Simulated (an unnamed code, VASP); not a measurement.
**InP in two plane-wave programs**

Wanted: the spread between two codes on one cell, functional and k mesh. Of the first pair: The structure shown is the end of the unnamed-code relaxation below.

Main program and level: unnamed code; plane waves, with VASP 6.6.1 beside it; LDA.

## (1) The structure

Symmetry: I-4m2, No. 119, tetragonal system. Conventional cell: a = 4.166 Å, b = 4.166 Å, c = 5.652 Å, α = 90.00°, β = 90.00°, γ = 90.00°. P has 4 In at 2.52 Å nearest. Nearest to In lie 4 P at 2.52 Å. Farther neighbours are not listed.

## (2) the unnamed code: relaxation, LDA

The unnamed code runs on its PAW soft_1 files.

This run makes the geometry at which the two programs are then compared.

Input file input.yaml:

```yaml
crystal:
  lattice:
    - [0.0, 2.9349055854, 2.8260859102]
    - [2.9349055854, 0.0, 2.8260859102]
    - [2.9349055854, 2.9349055854, 0.0]
  atoms:
    - { symbol: P, position: [0.75, 0.75, 0.75] }
    - { symbol: In, position: [0.0, 0.0, 0.0] }
  conventional_axes: [[-1, 1, 1], [1, -1, 1], [1, 1, -1]]
kpoints:
  mp_grid: { grid: [20, 20, 20] }
hamiltonian:
  xc: lda
  pseudopotentials: { kind: paw, paw: { folder: soft_1 }, xc_functional: pbe }
scf:
  occupations: { method: gaussian, width: 0.02 }
output:
  forces: true
  stress: true
  eigenvalues: true
relax:
  adjacent_minimum: "off"
  f_tol: 0.001
  max_steps: 60
  cell: { stress_tol: 0.01, fix: [c, angles] }
```

Launch:

```
dft run input.yaml --threads 4 --pin off --max-ram 10240MiB --backend cpu --events-out ev --progress --plain --runs-dir out
```

Numbers of over 12 decimals in the logs are rounded to 6 here.

What it wrote:

```text
Engine: dft, aarch64-unknown-linux-gnu
Pseudopotentials: kind: paw
Pseudopotential: P, paw, valence charge 5, recommended cutoff 420 eV (normal), soft_1/P.paw
Pseudopotential: In, paw, valence charge 13, recommended cutoff 420 eV (normal), soft_1/In.paw
Functional definition: SPW92
  exchange = slater_x
  correlation = pw_c
Crystal: 2 atoms, lattice volume = 48.686 Å³
Basis set: ecut = 420 eV, 925 PW (Γ)
Bands: 13, of which v1, the nominal top of the filled ones, is band 9 counted from 1 (8 counted from 0)
Symmetry: 8 space group operations
Space group: I-4m2 (ITA 119), of the structure as read, at distance tolerance 3.7e-5 Å
k-points: 641 of 8000 (time reversal used)
Non-local potential: P, projectors of the file, l = 0: 2, l = 1: 2, l = 2: 1
Non-local potential: In, projectors of the file, l = 0: 2, l = 1: 2, l = 2: 2, l = 3: 1
PAW form: soft (Blöchl's): semilocal exchange-correlation on the pseudo side does not see the compensation charge
PAW frozen core: P, regenerated for the run's functional, and the local potential with it (the file was generated under x = pbe(κ = 0.804, μ = 0.219515), c = pbe(β = 0.066725))
PAW frozen core: In, regenerated for the run's functional, and the local potential with it (the file was generated under x = pbe(κ = 0.804, μ = 0.219515), c = pbe(β = 0.066725))
PAW one-centre angular grid: P, 110 points (default); XC on 64 Gauss nodes
PAW one-centre angular grid: In, 590 points (default); XC on 64 Gauss nodes
Initial density: superposition of atomic densities (chi_scale 0.1, normalization cell, long waves kept (reshape's long-wave potential 0.00 eV rms))
Initial wavefunctions: pseudopotential atomic-orbital guess
Functional: x = slater, c = lda
SCF iter   1: F=—  HF=-6183.862292 eV  |F-HF|=—  |Δ(HF+E_count)|=         —  Δρ=3.36e-2  dr2=8.11e-1  ethr=3.10e-3  ⟨swp⟩=6.4  Hψ=57553  notcnv=0
preconditioner: auto → none  [insulator: Δε(μ)=0.874 eV  Ē_g=14.507 eV  σ=0.020 eV  W_gap=1.00  n_scr=14 (ndim 8)  ℏωp=22.6 eV  f_vac=0.000  D(μ)=0.00/eV (n_scr^D=0)  ε∞_Penn≈3.4]
SCF iter   2: F=—  HF=-6183.618644 eV  |F-HF|=—  |Δ(HF+E_count)|=   2.44e-1  Δρ=1.55e-2  dr2=9.05e-2  ethr=3.10e-3  ⟨swp⟩=3.6  Hψ=21965  notcnv=0
SCF iter   3: F=—  HF=-6183.598706 eV  |F-HF|=—  |Δ(HF+E_count)|=   1.99e-2  Δρ=5.88e-3  dr2=1.20e-2  ethr=5.03e-4  ⟨swp⟩=2.5  Hψ=14237  notcnv=0
SCF iter   4: F=—  HF=-6183.596195 eV  |F-HF|=—  |Δ(HF+E_count)|=   2.51e-3  Δρ=7.38e-4  dr2=1.28e-4  ethr=6.69e-5  ⟨swp⟩=3.1  Hψ=16570  notcnv=0
SCF iter   5: F=—  HF=-6183.596166 eV  |F-HF|=—  |Δ(HF+E_count)|=   2.93e-5  Δρ=1.39e-4  dr2=5.62e-6  ethr=7.12e-7  ⟨swp⟩=2.0  Hψ=14114  notcnv=0
SCF iter   6: F=—  HF=-6183.596164 eV  |F-HF|=—  |Δ(HF+E_count)|=   1.69e-6  Δρ=1.86e-5  dr2=1.47e-7  ethr=3.12e-8  ⟨swp⟩=3.0  Hψ=15378  notcnv=0
SCF iter   7: F=-6183.596164 eV  HF=-6183.596164 eV  |F-HF|=1.48e-9  |Δ(HF+E_count)|=   1.90e-8  Δρ=1.52e-6  dr2=1.82e-9  ethr=5.56e-10  ⟨swp⟩=7.0  Hψ=42448  notcnv=0
SCF 1 converged in 7 iterations: F = -6183.596164 eV  dr2 = 1.82e-9
  greatest PAW one-centre occupation: 0.982 electrons in one spin orbital (limit 2), on the In atom at site 1 (counted from 0), in its partial waves of l = 2
relax step   1: F+E_penalty+E_count = -6183.59616412 eV  Δ(F+E_penalty+E_count) = +0.000e0 eV  max|allowed force component| = 1.249e-16 eV/Å  Δτ_max = 0.0000 Å  P = +1.126 GPa  Ω = 48.686 Å³  fix = [c, alpha, beta, gamma]  reactions: c +2.133 GPa  (7 SCF iters, dr2 threshold 1.00e-7 eV, accepted)
[...]
relax step   2: F+E_penalty+E_count = -6183.59682849 eV  Δ(F+E_penalty+E_count) = -6.644e-4 eV  max|allowed force component| = 1.110e-16 eV/Å  Δτ_max = 0.0000 Å  P = +0.526 GPa  Ω = 49.071 Å³  energy of the carried Pulay correction = -4.073e-5 eV  fix = [c, alpha, beta, gamma]  reactions: c +1.639 GPa  (5 SCF iters, dr2 threshold 2.00e-7 eV, accepted)
[...]
relax step   3: F+E_penalty+E_count = -6183.59683218 eV  Δ(F+E_penalty+E_count) = -3.687e-6 eV  max|allowed force component| = 1.180e-16 eV/Å  Δτ_max = 0.0000 Å  P = +0.554 GPa  Ω = 49.053 Å³  energy of the carried Pulay correction = -3.882e-5 eV  fix = [c, alpha, beta, gamma]  reactions: c +1.662 GPa  (3 SCF iters, dr2 threshold 2.35e-9 eV, accepted)
[...]
relax step   4: F+E_penalty+E_count = -6183.59687251 eV  Δ(F+E_penalty+E_count) = -4.033e-5 eV  max|allowed force component| = 1.249e-16 eV/Å  Δτ_max = 0.0000 Å  P = +0.554 GPa  Ω = 49.053 Å³  fix = [c, alpha, beta, gamma]  reactions: c +1.662 GPa  stress off target by 4.45e-4 GPa on what of the cell is left free  SCF on the basis re-selected at this cell (its energy is not comparable with the rows above)  (6 SCF iters)
basis re-selected at this cell: Δ(F+E_penalty+E_count) = -4.033e-5 eV, ΔP = +0.001 GPa vs the last step (what re-selecting the basis moved, of the pressure what is left beyond the Pulay correction that the steps carried, after the strain that the cell walked since its last selection, with what the two solves' SCF thresholds leave and, on support functions, any second-order correction that the steps lacked; it is no m [...]
SCF converged after 6 iterations
Free energy (F): -6183.596873 eV
Harris-Foulkes:  -6183.596873 eV  (|F-HF|=9.09e-13)
Internal energy: -6183.596873 eV  (E = F + TS)
E sigma→0 (E₀):  -6183.596873 eV
Fermi energy:    7.475173 eV
--- Per-component energies (eV) ---
  E_band       = -51.578326
  E_kinetic    = 289.422006
  E_local      = -1319.712350  (includes V_loc(G=0)·N_el)
  E_nonlocal   = 363.977211
  E_hartree    = 527.274963
  E_xc         = -214.260084
  E_vxc        = -151.927898  (∫ρ·V_xc dr)
  E_paw        = -4599.240582  (= ΣΔE_a)
  E_vpaw       = -287.887311  (= ΣTr[D̂ρ^β])
  E_aug_tail   = 0.000082  (compensation charges beyond the density's cutoff)
  E_ewald      = -1231.460005
  E_core_change = 0.401886  (= ΣΔE_core)
  E_smearing   = -0.000000  (= −TS)
  E_closure    = 0.000000  (closes the sum)
  Σ components = -6183.596873   (vs F -6183.596873, Δ=0.00e0)
--- Forces (eV/Å), atoms counted from 1 ---
  atom   1  P      0.00000000    -0.00000000    -0.00000000
  atom   2  In    -0.00000000    -0.00000000     0.00000000
  max |Σ_I F_I| component: 6.98e-17 eV/Å
--- Stress (GPa, compression-positive) ---
        0.000445       0.000000       0.000000
        0.000000       0.000445      -0.000000
        0.000000       0.000000       1.662457
  P = ⅓ Tr σ = 0.5544 GPa (5.544 kbar)
--- Band table (eV; the first three rows and the last of 641) ---
  k-point 0: bands = [... 5 lower, -4.6264, 7.0421, 7.0421, 7.2313, 7.7190, 11.0323, 11.0959, 11.0959]
  k-point 1: bands = [... 5 lower, -4.5960, 6.6175, 7.0044, 7.1441, 8.1018, 11.0386, 11.1462, 11.1467]
  k-point 2: bands = [... 5 lower, -4.5057, 5.8834, 6.9002, 7.0466, 8.5359, 11.0914, 11.2831, 11.3061]
  k-point 640: bands = [... 5 lower, -1.9866, 1.2995, 4.5047, 4.5047, 8.5170, 8.9676, 16.5142, 16.6659]
--- Relaxed structure (3 steps of the walk, 3 accepted, 1 SCFs on fresh bases) ---
  F+E_penalty+E_count = -6183.59687251 eV   max|allowed force component| = 1.249e-16 eV/Å   (the final SCF, on the basis selected at the relaxed cell)
  cell:  # Å, volume = 49.0528 Å³
    - [0, 2.945943, 2.8260859102]
    - [2.945943, 0, 2.8260859102]
    - [2.945943, 2.945943, 0]
  atoms:
    - { symbol: P, position: [0.75, 0.75, 0.75] }
    - { symbol: In, position: [0, 0, 0] }
```

The job ended after 37 s (4 threads of Arm Neoverse V2, shared host; peak memory 0.77 GiB).

In the SCF lines HF is the Harris–Foulkes energy and dr2 the Hartree energy of the density residual, in eV; the loop may stop once dr2 is under the threshold and the program's other checks hold. Hψ counts applications of the Hamiltonian.

## (3) VASP: single point, LDA, cell relaxed in part, pair 1

The same cell, functional (in two slightly different forms), mesh and smearing now go to VASP, with its own data sets.

Lines of VASP's logs that name or quote its potential files are left out.

Input file INCAR:

```
SYSTEM = InP
PREC = Accurate
ENCUT = 500
EDIFF = 1E-06
NELM = 120
ISMEAR = 0
SIGMA = 0.02
LREAL = .FALSE.
ALGO = Normal
GGA = CA
NBANDS = 15
LORBIT = 11
LWAVE = .FALSE.
LCHARG = .FALSE.
ISIF = 2
LASPH = .TRUE.
GGA_COMPAT = .FALSE.
EFERMI = MIDGAP
KPAR = 2
```

Input file POSCAR:

```
InP
1.0
    0.0000000000      2.9459430775      2.8260859102
    2.9459430775      0.0000000000      2.8260859102
    2.9459430775      2.9459430775      0.0000000000
P In
1 1
Direct
    0.7500000000      0.7500000000      0.7500000000
    0.0000000000      0.0000000000      0.0000000000
```

Input file KPOINTS:

```
Automatic mesh
0
Gamma
20 20 20
0 0 0
```

PAW data sets: P and In_d (LDA family, release 64).

Launch:

```
mpirun -np 2 vasp_std
```

What it wrote:

```text
[banner, memory and clock lines left out]
running    2 mpi-ranks, on    1 nodes
 distrk:  each k-point on    1 cores,    2 groups
 distr:  one band on    1 cores,    1 groups

 POSCAR found type information on POSCAR P In
 POSCAR found :  2 types and       2 ions
 LDA part: xc-table for (Slater(with rela. corr.)+CA(PZ))
 , standard interpolation
 POSCAR, INCAR and KPOINTS ok, starting setup
 FFT: planning ... GRIDC
 FFT: planning ... GRID_SOFT
 FFT: planning ... GRID
 WAVECAR not read
 entering main loop
       N       E                     dE             d eps       ncg     rms          rms(c)
DAV:   1     0.110457936598E+03    0.11046E+03   -0.83379E+03 19395   0.132E+03
DAV:   2    -0.243444299359E+01   -0.11289E+03   -0.10840E+03 20868   0.307E+02
DAV:   3    -0.990557702604E+01   -0.74711E+01   -0.74240E+01 25152   0.793E+01
DAV:   4    -0.101050063952E+02   -0.19943E+00   -0.19935E+00 24122   0.140E+01
DAV:   5    -0.101145315112E+02   -0.95251E-02   -0.95249E-02 29508   0.266E+00    0.606E+00
DAV:   6    -0.971585258482E+01    0.39868E+00   -0.61645E-01 30781   0.138E+01    0.362E+00
DAV:   7    -0.967201295229E+01    0.43840E-01   -0.15609E-01 27482   0.339E+00    0.120E+00
DAV:   8    -0.966678578055E+01    0.52272E-02   -0.14317E-02 25729   0.147E+00    0.414E-01
DAV:   9    -0.966653072338E+01    0.25506E-03   -0.11608E-03 26517   0.409E-01    0.187E-01
DAV:  10    -0.966656076078E+01   -0.30037E-04   -0.15881E-04 30440   0.154E-01    0.116E-01
DAV:  11    -0.966656397711E+01   -0.32163E-05   -0.29760E-05 30224   0.867E-02    0.689E-02
DAV:  12    -0.966656164399E+01    0.23331E-05   -0.52549E-06 24970   0.219E-02    0.126E-02
DAV:  13    -0.966656161319E+01    0.30802E-07   -0.37498E-07 14151   0.369E-03
   1 F= -.96665616E+01 E0= -.96665616E+01  d E =-.244396E-78
```

OUTCAR, selected parts (step 3):

```text
ion  position               nearest neighbor table
   1  0.750  0.750  0.750-   2 2.52   2 2.52   2 2.52   2 2.52
   2  0.000  0.000  0.000-   1 2.52   1 2.52   1 2.52   1 2.52

  LATTYP: Found a body centered tetragonal cell.
 ALAT       =     4.1661926542
 C/A-ratio  =     1.3566755764

 Subroutine GETGRP returns: Found  8 space group operations
 (whereof  8 operations were pure point group operations)

The static configuration has the point symmetry D_2d.

 Found    641 irreducible k-points:

   k-points           NKPTS =    641   k-points in BZ     NKDIM =    641   number of bands    NBANDS=     15

   dimension x,y,z NGX =    30 NGY =   30 NGZ =   30
   dimension x,y,z NGXF=    60 NGYF=   60 NGZF=   60

   ENCUT  =  500.0 eV  36.75 Ry    6.06 a.u.   7.44  7.44  7.60*2*pi/ulx,y,z

   NELECT =      18.0000    total number of electrons

 k-points in reciprocal lattice and weights: Automatic mesh
   0.00000000  0.00000000  0.00000000       0.000
   0.05000000  0.00000000  0.00000000       0.001
   0.10000000 -0.00000000  0.00000000       0.001
   0.15000000 -0.00000000  0.00000000       0.001
   0.20000000 -0.00000000  0.00000000       0.001
   0.25000000  0.00000000  0.00000000       0.001
   0.30000000 -0.00000000  0.00000000       0.001
   0.35000000 -0.00000000  0.00000000       0.001
   0.40000000  0.00000000  0.00000000       0.001
[...]
-0.30000000  0.20000000  0.50000000       0.001
  -0.25000000  0.25000000  0.50000000       0.000

 average (electrostatic) potential at core
       1 -83.7477       2 -94.9815

 E-fermi :   5.6801

 k-point     1 :       0.0000    0.0000    0.0000
  band No.  band energies     occupation
    ...
      5      -8.7781      2.00000
      6      -6.4250      2.00000
      7       5.2318      2.00000
      8       5.2318      2.00000
      9       5.4207      2.00000
     10       5.9395      0.00000
     11       9.2272      0.00000
     12       9.2911      0.00000
     13       9.2911      0.00000
     14      13.6947      0.00000
    ...

 k-point     2 :       0.0500    0.0000    0.0000
  band No.  band energies     occupation
    ...
      5      -8.7780      2.00000
      6      -6.3947      2.00000
      7       4.8150      2.00000
      8       5.1941      2.00000
      9       5.3340      2.00000
     10       6.3142      0.00000
     11       9.2337      0.00000
     12       9.3415      0.00000
     13       9.3420      0.00000
     14      13.8573      0.00000
    ...

 k-point     3 :       0.1000   -0.0000    0.0000
  band No.  band energies     occupation
    ...
      5      -8.7776      2.00000
      6      -6.3044      2.00000
      7       4.0833      2.00000
      8       5.0899      2.00000
      9       5.2362      2.00000
     10       6.7461      0.00000
     11       9.2869      0.00000
     12       9.4787      0.00000
     13       9.5019      0.00000
     14      13.9904      0.00000
    ...

  Total        0.0074358      0.0074358      0.5153494      0.0000000      0.0000000      0.0000000
  in kB        0.2428688      0.2428688     16.8324863      0.0000000      0.0000000      0.0000000
  external PRESSURE =       5.7727413 kB  Pullay stress =       0.0000000 kB

  energy-cutoff  :      500.00
  volume of cell :       49.05
      direct lattice vectors                 reciprocal lattice vectors
     0.000000000  2.945943077  2.826085910    -0.169724936  0.169724936  0.176923142
     2.945943077  0.000000000  2.826085910     0.169724936 -0.169724936  0.176923142
     2.945943077  2.945943077  0.000000000     0.169724936  0.169724936 -0.176923142

 POSITION                                       TOTAL-FORCE (eV/Angst)
 -----------------------------------------------------------------------------------
      4.41891      4.41891      4.23913         0.000000      0.000000     -0.000000
      0.00000      0.00000      0.00000        -0.000000     -0.000000      0.000000
 -----------------------------------------------------------------------------------
    total drift:                                0.000000      0.000000     -0.000000

  FREE ENERGIE OF THE ION-ELECTRON SYSTEM (eV)
  ---------------------------------------------------
  free  energy   TOTEN  =        -9.6665616132 eV

  energy  without entropy=       -9.6665616132  energy(sigma->0) =       -9.66656161

 total charge
# of ion       s       p       d       tot
------------------------------------------
    1        1.034   1.497   0.000   2.532
    2        0.847   0.810   9.900  11.557
--------------------------------------------------
tot          1.881   2.307   9.900  14.088

[... 3 further parts left out ...]
```

The run ends at a pressure of 0.58 GPa.

## (4) Comparison

Known differences besides the potentials themselves: the two LDA forms differ slightly; the cutoff is 420 eV in the unnamed code and 500 eV in VASP; VASP's log shows a relativistic correction to its local exchange, the unnamed code's none; the unnamed code's pressure holds a Pulay correction, VASP's none. Total energies have different zeros and are not compared.

Compared:

| quantity | unnamed code | VASP | difference |
| --- | --- | --- | --- |
| pressure (GPa) | 0.55 | 0.58 | -0.02 |
| gap on the k mesh (eV) | 0.488 | 0.519 | -0.031 |

A gap on the mesh is an upper bound, since the band edges may lie between its points.

## (5) the unnamed code: relaxation, LDA

This run makes the geometry at which the two programs are then compared. The cell compared in this pair holds 49.32 Å³, against 49.05 Å³ for the pair before.

The structure compared here is the end of the unnamed-code relaxation.

Edit input.yaml of step 2 so:

```diff
@@ -2,5 +2,5 @@
   lattice:
-    - [0.0, 2.9349055854, 2.8260859102]
-    - [2.9349055854, 0.0, 2.8260859102]
-    - [2.9349055854, 2.9349055854, 0.0]
+    - [0.0, 2.9134906291, 2.8843557228]
+    - [2.9134906291, 0.0, 2.8843557228]
+    - [2.9134906291, 2.9134906291, 0.0]
   atoms:
```

Launch:

```
dft run input.yaml --threads 4 --pin off --max-ram 10240MiB --backend cpu --events-out ev --progress --plain --runs-dir out
```

What it wrote:

```text
[...]
Crystal: 2 atoms, lattice volume = 48.967 Å³
Basis set: ecut = 420 eV, 941 PW (Γ)
Bands: 13, of which v1, the nominal top of the filled ones, is band 9 counted from 1 (8 counted from 0)
Symmetry: 8 space group operations
[...]
k-points: 641 of 8000 (time reversal used)
[...]
k-point 640: bands = [... 5 lower, -2.1158, 1.1295, 4.5552, 4.5552, 8.5514, 9.0656, 16.2322, 16.5766]
--- Relaxed structure (3 steps of the walk, 3 accepted, 1 SCFs on fresh bases) ---
[...]
cell:  # Å, volume = 49.3239 Å³
    - [0, 2.924082, 2.8843557228]
    - [2.924082, 0, 2.8843557228]
    - [2.924082, 2.924082, 0]
  atoms:
    - { symbol: P, position: [0.75, 0.75, 0.75] }
    - { symbol: In, position: [0, 0, 0] }
[key lines of the parts left out:]
SCF converged after 6 iterations
Free energy (F): -6183.603977 eV
Fermi energy:    7.350834 eV
P = ⅓ Tr σ = 0.1947 GPa (1.947 kbar)
```

Elapsed: 37 s, on 4 threads of Arm Neoverse V2, shared host; peak memory 0.77 GiB.

## (6) VASP: single point, LDA, cell relaxed in part, pair 2

The same cell, functional (in two slightly different forms), mesh and smearing now go to VASP, with its own data sets.

INCAR is that of step 3.

Input file POSCAR:

```
InP
1.0
    0.0000000000      2.9240816045      2.8843557228
    2.9240816045      0.0000000000      2.8843557228
    2.9240816045      2.9240816045      0.0000000000
P In
1 1
Direct
    0.7500000000      0.7500000000      0.7500000000
    0.0000000000      0.0000000000      0.0000000000
```

KPOINTS is that of step 3.

Launch:

```
mpirun -np 2 vasp_std
```

What it wrote:

```text
[... set-up lines as in an earlier step ...]
 entering main loop
       N       E                     dE             d eps       ncg     rms          rms(c)
DAV:   1     0.110613761980E+03    0.11061E+03   -0.83271E+03 19364   0.131E+03
DAV:   2    -0.239389636177E+01   -0.11301E+03   -0.10852E+03 20819   0.306E+02
DAV:   3    -0.990674476593E+01   -0.75128E+01   -0.74681E+01 25054   0.798E+01
DAV:   4    -0.101088442742E+02   -0.20210E+00   -0.20202E+00 24092   0.141E+01
[...]
DAV:  11    -0.967379499787E+01   -0.35227E-05   -0.28936E-05 30476   0.851E-02    0.673E-02
DAV:  12    -0.967379268324E+01    0.23146E-05   -0.51536E-06 24928   0.217E-02    0.125E-02
DAV:  13    -0.967379265253E+01    0.30705E-07   -0.36384E-07 14795   0.359E-03
   1 F= -.96737927E+01 E0= -.96737927E+01  d E =-.115028E-95
```

[end of part 1 of 2]

[Lines on the potential files, build, host, timing and source positions are cut from VASP's logs without a mark.]

[Logs are printed without paths, hosts, clocks, repeated set-up lines and the standing remarks that a program may print on its own settings, such as how far it seeks lower states.]

[Hosts, paths, dates, database ids (printed as entryN), source tags and the programs' standing remarks are cut or masked in the printed files.]

[VASP runs that did not converge can be left out without a line of their own.]
